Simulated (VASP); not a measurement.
# MoN2 (P4/mbm) in VASP: a series of runs

MoN2 is run at these levels: PBEsol; tasks: single point, relaxation of cell and atoms.

All numbers are computed with VASP 6.6.1; they aren't measurements. Logs are shortened: lines on timing, memory, paths and dates and some standing lists are left out, and cuts for length are marked.

**1. The cell of the first run**

It takes space group P4/mbm (No. 127, tetragonal). Conventional cell: a = 4.297 Å, b = 4.297 Å, c = 2.714 Å, α = 90.00°, β = 90.00°, γ = 90.00°. Within 2.9 Å of Mo (site symmetry 4/m) lie 8 N at 2.20 Å and 2 Mo at 2.71 Å. N (site symmetry m2m) has 1 N at 1.37 Å within 1.8 Å.

**2. Single point, PBEsol**

Contents of INCAR:

```
ALGO     = Normal         # electronic algorithm
EDIFF    = 1E-7           # SCF threshold, eV
ENCUT    = 520            # plane-wave cutoff, eV
GGA      = PS             # functional
ISIF     = 2              # what is computed and relaxed
ISMEAR   = 1              # smearing method
LASPH    = True           # aspherical terms in the spheres
LCHARG   = True           # write CHGCAR
LELF     = True           # ELF
LREAL    = False          # projectors in reciprocal space
LVHAR    = True         
LWAVE    = False          # write WAVECAR
NBANDS   = 33             # bands
NELM     = 60             # most SCF steps
PREC     = Accurate       # precision mode
SIGMA    = 0.02           # smearing width, eV
```

Contents of KPOINTS:

```
k-points
0
Gamma
  4 4 6
```

Contents of POSCAR:

```
MoN2
1.0
    4.2968679003      0.0000000000      0.0000000000
    0.0000000000      4.2968679003      0.0000000000
    0.0000000000      0.0000000000      2.7144234102
Mo N
2 4
Direct
    0.5000000000      0.5000000000      0.0000000000
    0.0000000000      0.0000000000      0.0000000000
    0.8871891240      0.3871891240      0.5000000000
    0.1128108760      0.6128108760      0.5000000000
    0.3871891240      0.1128108760      0.5000000000
    0.6128108760      0.8871891240      0.5000000000
```

Potentials or basis: VASP PAW PBE potentials, release 64 (Mo_sv, N).

Run with:

```
cat potpaw_PBE.64/Mo_sv/POTCAR potpaw_PBE.64/N/POTCAR > POTCAR
mpirun -np 1 vasp_std > vasp.out
```

OUTCAR:

```text
EDIFF = 1E-7
   ENCUT = 520
   GGA = PS
   ISIF = 2
   ISMEAR = 1
   LASPH = True
   LREAL = False
   NELM = 60
   PREC = Accurate

 ion  position               nearest neighbor table
   1  0.500  0.500  0.000-   3 2.20   4 2.20   5 2.20   6 2.20   3 2.20   4 2.20   5 2.20   6 2.20
                             2 3.04   2 3.04   2 3.04   2 3.04
   2  0.000  0.000  0.000-   3 2.20   4 2.20   5 2.20   6 2.20   3 2.20   4 2.20   5 2.20   6 2.20
                             1 3.04   1 3.04   1 3.04   1 3.04
   3  0.887  0.387  0.500-   4 1.37   2 2.20   1 2.20   1 2.20   2 2.20
   4  0.113  0.613  0.500-   3 1.37   2 2.20   1 2.20   1 2.20   2 2.20
   5  0.387  0.113  0.500-   6 1.37   2 2.20   1 2.20   1 2.20   2 2.20
   6  0.613  0.887  0.500-   5 1.37   2 2.20   1 2.20   1 2.20   2 2.20

  LATTYP: Found a simple tetragonal cell.
 ALAT       =     4.2968679003
 C/A-ratio  =     0.6317214011

  Lattice vectors:

 A1 = (   4.2968679003,   0.0000000000,   0.0000000000)
 A2 = (   0.0000000000,   4.2968679003,   0.0000000000)
 A3 = (   0.0000000000,   0.0000000000,   2.7144234102)

Analysis of symmetry for initial positions (statically):
=====================================================================
 Subroutine PRICEL returns:
 Original cell was already a primitive cell.

 Routine SETGRP: Setting up the symmetry group for a
 simple tetragonal supercell.

 Subroutine GETGRP returns: Found 16 space group operations
 (whereof  8 operations were pure point group operations)
 out of a pool of 16 trial point group operations.

The static configuration has the point symmetry C_4h.
 The point group associated with its full space group is D_4h.

Analysis of symmetry for dynamics (positions and initial velocities):
=====================================================================
 Subroutine PRICEL returns:
 Original cell was already a primitive cell.

 Routine SETGRP: Setting up the symmetry group for a
 simple tetragonal supercell.

 Subroutine GETGRP returns: Found 16 space group operations
 (whereof  8 operations were pure point group operations)
 out of a pool of 16 trial point group operations.

The dynamic configuration has the point symmetry C_4h.
 The point group associated with its full space group is D_4h.

 Subroutine INISYM returns: Found 16 space group operations
 (whereof  8 operations are pure point group operations),
 and found     1 'primitive' translations

----------------------------------------------------------------------------------------

                                     Primitive cell

  volume of cell :      50.1166

  direct lattice vectors                    reciprocal lattice vectors
     4.296867900  0.000000000  0.000000000     0.232727657  0.000000000  0.000000000
     0.000000000  4.296867900  0.000000000     0.000000000  0.232727657  0.000000000
     0.000000000  0.000000000  2.714423410     0.000000000  0.000000000  0.368402364

  length of vectors
     4.296867900  4.296867900  2.714423410     0.232727657  0.232727657  0.368402364

  position of ions in fractional coordinates (direct lattice)
     0.500000000  0.500000000  0.000000000
     0.000000000  0.000000000  0.000000000
     0.887189124  0.387189124  0.500000000
     0.112810876  0.612810876  0.500000000
     0.387189124  0.112810876  0.500000000
     0.612810876  0.887189124  0.500000000

  ion indices of the primitive-cell ions
   primitive index   ion index
                 1           1
                 2           2
                 3           3
                 4           4
                 5           5
                 6           6

----------------------------------------------------------------------------------------

 KPOINTS: k-points

Automatic generation of k-mesh.
 Grid dimensions read from file:
 generate k-points for:    4    4    6

 Generating k-lattice:

  Cartesian coordinates                     Fractional coordinates (reciprocal lattice)
     0.058181914  0.000000000  0.000000000     0.250000000  0.000000000  0.000000000
     0.000000000  0.058181914  0.000000000     0.000000000  0.250000000  0.000000000
     0.000000000  0.000000000  0.061400394     0.000000000  0.000000000  0.166666667

  Length of vectors
     0.058181914  0.058181914  0.061400394

  Shift w.r.t. Gamma in fractional coordinates (k-lattice)
     0.000000000  0.000000000  0.000000000

 Subroutine IBZKPT returns following result:
 ===========================================

 Found     24 irreducible k-points:

 Following reciprocal coordinates:
            Coordinates               Weight
  0.000000  0.000000  0.000000      1.000000
  0.250000  0.000000  0.000000      4.000000
  0.500000  0.000000  0.000000      2.000000
  0.250000  0.250000  0.000000      4.000000
  0.500000  0.250000  0.000000      4.000000
  0.500000  0.500000  0.000000      1.000000
[... 16 lines left out ...]
  0.500000  0.250000  0.500000      4.000000
  0.500000  0.500000  0.500000      1.000000
   k-points           NKPTS =     24   k-points in BZ     NKDIM =     24   number of bands    NBANDS=     33
   number of dos      NEDOS =    301   number of ions     NIONS =      6
   total plane-waves  NPLWV =  20480
   dimension x,y,z NGX =    32 NGY =   32 NGZ =   20
   dimension x,y,z NGXF=    64 NGYF=   64 NGZF=   40
   ions per type =               2   4
   NGX,Y,Z   is equivalent  to a cutoff of  12.38, 12.38, 12.25 a.u.
   NGXF,Y,Z  is equivalent  to a cutoff of  24.76, 24.76, 24.50 a.u.
 SYSTEM =  unknown system
   PREC   = accura    normal or accurate (medium, high low for compatibility)
   ISTART =      0    job   : 0-new  1-cont  2-samecut
   ICHARG =      2    charge: 1-file 2-atom 10-const
   ISPIN  =      1    spin polarized calculation?
   LNONCOLLINEAR =      F non collinear calculations
   LSORBIT =      F    spin-orbit coupling
   LASPH  =      T    aspherical Exc in radial PAW
   ENCUT  =  520.0 eV  38.22 Ry    6.18 a.u.   7.99  7.99  5.05*2*pi/ulx,y,z
   NELM   =     60;   NELMIN=  2; NELMDL= -5     # of ELM steps
   EDIFF  = 0.1E-06   stopping-criterion for ELM
   LREAL  =      F    real-space projection
   EDIFFG = 0.1E-05   stopping-criterion for IOM
   NSW    =      0    number of steps for IOM
   IBRION =     -1    ionic relax: 0-MD 1-quasi-New 2-CG
   NFREE  =      0    steps in history (QN), initial steepest desc. (CG)
   ISIF   =      2    stress and relaxation
   ISYM   =      2    0-nonsym 1-usesym 2-fastsym
   POTIM  = 0.5000    time-step for ionic-motion
   TEBEG  =    0.0;   TEEND  =   0.0 temperature during run
   PSTRESS=    0.0 pullay stress
   NELECT =      48.0000    total number of electrons
   NUPDOWN=      -1.0000    fix difference up-down
   EMIN   =  10.00;   EMAX   =-10.00  energy-range for DOS
   EFERMI =   0.00;   METHOD = LEGACY
   ISMEAR =     1;   SIGMA  =   0.02  broadening in eV -4-tet -1-fermi 0-gaus
   EFERMI_NEDOS =   21; number of points for ismear=-14 and -15
   IALGO  =     38    algorithm
   IMIX   =      4    mixing-type and parameters
     AMIX     =   0.40;   BMIX     =  1.00
     AMIX_MAG =   1.60;   BMIX_MAG =  1.00
  volume/ion in A,a.u.               =       8.35        56.37
  Fermi-wavevector in a.u.,A,eV,Ry     =   1.613719  3.049488 35.430804  2.604091
  Thomas-Fermi vector in A             =   2.708744
   LORBIT       =      0    0 simple, 1 ext, 2 COOP (PROOUT), +10 PAW based schemes
   GGA     = PS    functional components
   LHFCALC =     F    Hartree Fock is set to
   AEXX    =    0.0000 exact exchange contribution
   IVDW    =     0    specifies the selected vdW correction
   LEPSILON=     F    determine dielectric tensor
   LRPA    =     F    only Hartree local field effects (RPA)
 non-spin polarized calculation
 Methfessel and Paxton  Order N= 1 SIGMA  =   0.02
  energy-cutoff  :      520.00
  volume of cell :       50.12
 maximum number of plane-waves:      1384
 NGX is ok and might be reduce to    32
   NGX = 15   NGY = 15   NGZ = 11

 number of electron      48.0000001 magnetization

 Free energy of the ion-electron system (eV)
  ---------------------------------------------------
  ext. energy  EPLUGINS =         0.00000000
  ---------------------------------------------------
  free energy    TOTEN  =       -58.83091837 eV

  energy without entropy =      -58.83056871  energy(sigma->0) =      -58.83080182

 E-fermi :  12.8402     XC(G=0): -14.1089

 val. band max:       12.7638029628   @ k =   0.5000   0.2500   0.0000
 cond. band min:      12.8503960112   @ k =   0.5000   0.2500   0.1667
 fundamental gap:      0.0865930484
 Fermi energy:        12.8402160326

 k-point     1 :       0.0000    0.0000    0.0000
  band No.  band energies     occupation
      1     -49.3119      2.00000
      2     -49.2410      2.00000
      3     -23.5655      2.00000
      4     -23.5655      2.00000
      5     -23.1782      2.00000
      6     -23.1782      2.00000
[... 25 lines left out ...]
     32      18.7715      0.00000
     33      20.5207      0.00000

 k-point     2 :       0.2500    0.0000    0.0000
  band No.  band energies     occupation
      1     -49.3014      2.00000
      2     -49.2513      2.00000
      3     -23.5222      2.00000
      4     -23.5100      2.00000
      5     -23.2493      2.00000
      6     -23.2362      2.00000
[... 25 lines left out ...]
     32      18.0653      0.00000
     33      19.8715      0.00000
[... 754 lines left out ...]
     32      18.7009      0.00000
     33      21.7219      0.00000

 k-point    24 :       0.5000    0.5000    0.5000
  band No.  band energies     occupation
      1     -49.1454      2.00000
      2     -49.1454      2.00000
      3     -24.1784      2.00000
      4     -24.1784      2.00000
      5     -23.4264      2.00000
      6     -23.4264      2.00000
[... 25 lines left out ...]
     32      19.5584      0.00000
     33      21.4411      0.00000

------------------------ aborting loop because EDIFF is reached ----------------------------------------

  FORCE on cell =-STRESS in cart. coord.  units (eV):
  Direction    XX          YY          ZZ          XY          YZ          ZX
  --------------------------------------------------------------------------------------
  -------------------------------------------------------------------------------------
  Total        0.2732760      0.2732760      0.1196810      0.0000000      0.0000000      0.0000000
  in kB        8.7363575      8.7363575      3.8260819      0.0000000      0.0000000      0.0000000
  external PRESSURE =       7.0995990 kB  Pullay stress =       0.0000000 kB

 VOLUME and BASIS-vectors are now :
 -----------------------------------------------------------------------------
  energy-cutoff  :      520.00
  volume of cell :       50.12
      direct lattice vectors                 reciprocal lattice vectors
     4.296867900  0.000000000  0.000000000     0.232727657  0.000000000  0.000000000
     0.000000000  4.296867900  0.000000000     0.000000000  0.232727657  0.000000000
     0.000000000  0.000000000  2.714423410     0.000000000  0.000000000  0.368402364

 POSITION                                       TOTAL-FORCE (eV/Angst)
 -----------------------------------------------------------------------------------
      2.14843      2.14843      0.00000         0.000000      0.000000     -0.000000
      0.00000      0.00000      0.00000         0.000000      0.000000     -0.000000
      3.81213      1.66370      1.35721        -0.085299     -0.085299      0.000000
      0.48473      2.63317      1.35721         0.085299      0.085299     -0.000000
      1.66370      0.48473      1.35721        -0.085299      0.085299     -0.000000
      2.63317      3.81213      1.35721         0.085299     -0.085299      0.000000
 -----------------------------------------------------------------------------------
    total drift:                                0.000000     -0.000000     -0.000000

  FREE ENERGIE OF THE ION-ELECTRON SYSTEM (eV)
  ---------------------------------------------------
  free  energy   TOTEN  =       -58.8309183703 eV

  energy  without entropy=      -58.8305687052  energy(sigma->0) =      -58.83080182
```

It took 22 s on 1 thread of Intel Xeon Platinum 8259CL at 2.50GHz (Skylake/Cascade Lake), shared host; peak memory 0.17 GiB.

Results:

* Free energy: -58.8309 eV
* Pressure: 0.7 GPa
* Largest force: 0.121 eV/Å
* Band gap on the k mesh: zero (band 24 reaches 13.68 eV, above the bottom of band 25 at 12.23 eV)

Forces on the atoms (eV/Å):
```
Mo   0.000  0.000  0.000
Mo   0.000  0.000  0.000
N   -0.085 -0.085  0.000
N    0.085  0.085  0.000
N   -0.085  0.085  0.000
N    0.085 -0.085  0.000
```

Caveat: the k points lie up to 0.39 Å⁻¹ apart; the PAW data sets were made with another functional, which shifts forces and pressure a little.

**3. Relaxation of cell and atoms, PBEsol**

This run uses another cell than the first one, of 8.72 Å³/atom, 1.044 times its volume.

Contents of INCAR:

```
SYSTEM = MoN2
PREC = Accurate
ENCUT = 600
EDIFF = 1E-6
ISMEAR = 1
SIGMA = 0.02
LREAL = .FALSE.
LASPH = .TRUE.
NELM = 60
ALGO = Normal
ISIF = 3
LWAVE = .FALSE.
LCHARG = .FALSE.
GGA = PS
IBRION = 2
NSW = 80
EDIFFG = -0.03
```

Contents of KPOINTS:

```
regular mesh
0
G
  4 4 6
  0 0 0
```

Contents of POSCAR:

```
MoN2
1.0
    4.3480530000      0.0000000000      0.0000000000
    0.0000000000      4.3480530000      0.0000000000
    0.0000000000      0.0000000000      2.7674600000
Mo N
2 4
Direct
    0.5000000000      0.5000000000      0.0000000000
    0.0000000000      0.0000000000      0.0000000000
    0.8883530008      0.3883530008      0.5000000000
    0.1116469992      0.6116469992      0.5000000000
    0.3883530008      0.1116469992      0.5000000000
    0.6116469992      0.8883530008      0.5000000000
```

Potentials or basis: VASP PAW PBE potentials, release 64 (Mo_sv, N).

Run with:

```
cat potpaw_PBE.64/Mo_sv/POTCAR potpaw_PBE.64/N/POTCAR > POTCAR
mpirun -np 1 vasp_std > vasp.out
```

Wall time 1.8 min (1 thread of Intel Xeon Platinum 8259CL at 2.50GHz (Skylake/Cascade Lake), shared host); peak memory 0.2 GiB.

The run converged. Its results:

- Free energy: -58.8492 eV
- Relaxed volume: 8.36 Å³/atom
- Relaxed cell: a = 4.298 Å, b = 4.298 Å, c = 2.714 Å, α = 90.00°, β = 90.00°, γ = 90.00°
- Space group after relaxing (to 0.05 Å): P4/mbm (No. 127)
- Energy gained by relaxing: 18.2 meV/atom
- Ionic steps: 6
- Pressure after relaxing: 0.0 GPa
- Band gap on the k mesh: zero (band 24 reaches 13.66 eV, above the bottom of band 25 at 12.21 eV)

Forces on the atoms (eV/Å):
```
Mo   0.000  0.000  0.000
Mo   0.000  0.000  0.000
N   -0.001 -0.001  0.000
N    0.001  0.001  0.000
N   -0.001  0.001  0.000
N    0.001 -0.001  0.000
```

Stress tensor (GPa, compression positive):
```
-0.01  0.00  0.00
 0.00 -0.01  0.00
 0.00  0.00  0.16
```

Step by step:
```
step  energy change (eV)  largest force (eV/Å)  pressure (GPa)  volume (Å³)
   1              0.0000                0.2535          -14.01        52.32
   2              0.2069                0.2270           31.34        46.75
   3             -0.1062                0.3002            0.24        50.17
   4             -0.1063                0.2999            0.57        50.13
   5             -0.0994                0.4997           -0.80        50.15
   6             -0.1093                0.0021            0.04        50.14
```

Final structure:
```cif
data_structure
_symmetry_space_group_name_H-M 'P 1'
_symmetry_Int_Tables_number 1
_cell_length_a 4.2980
_cell_length_b 4.2980
_cell_length_c 2.7141
_cell_angle_alpha 90.000
_cell_angle_beta 90.000
_cell_angle_gamma 90.000
_cell_volume 50.14
loop_
_atom_site_label
_atom_site_type_symbol
_atom_site_fract_x
_atom_site_fract_y
_atom_site_fract_z
_atom_site_occupancy
Mo1 Mo 0.50000 0.50000 0.00000 1
Mo2 Mo 0.00000 0.00000 0.00000 1
N1 N 0.88687 0.38687 0.50000 1
N2 N 0.11313 0.61313 0.50000 1
N3 N 0.38687 0.11313 0.50000 1
N4 N 0.61313 0.88687 0.50000 1
```

Levels at points of the mesh, in eV from the Fermi level:
```
           k point  band 22  band 23  band 24  band 25  band 26  band 27
(0.00, 0.00, 0.00)    -3.33    -2.66    -1.97     0.46     0.46     0.79
(0.50, 0.00, 0.00)    -2.28    -1.45    -1.45    -0.61    -0.61     2.16
(0.50, 0.50, 0.00)    -1.13     0.33     0.33     0.35     0.35     0.88
(0.00, 0.00, 0.50)    -2.34     0.58     0.83     2.04     2.27     2.41
(0.50, 0.00, 0.50)    -2.77    -1.29    -1.29     2.52     2.52     3.09
(0.50, 0.50, 0.50)    -5.55    -1.60    -1.60     2.38     2.38     3.43
```

Caveat: the k points lie up to 0.39 Å⁻¹ apart in the final cell; the PAW data sets were made with another functional, which shifts forces and pressure a little.
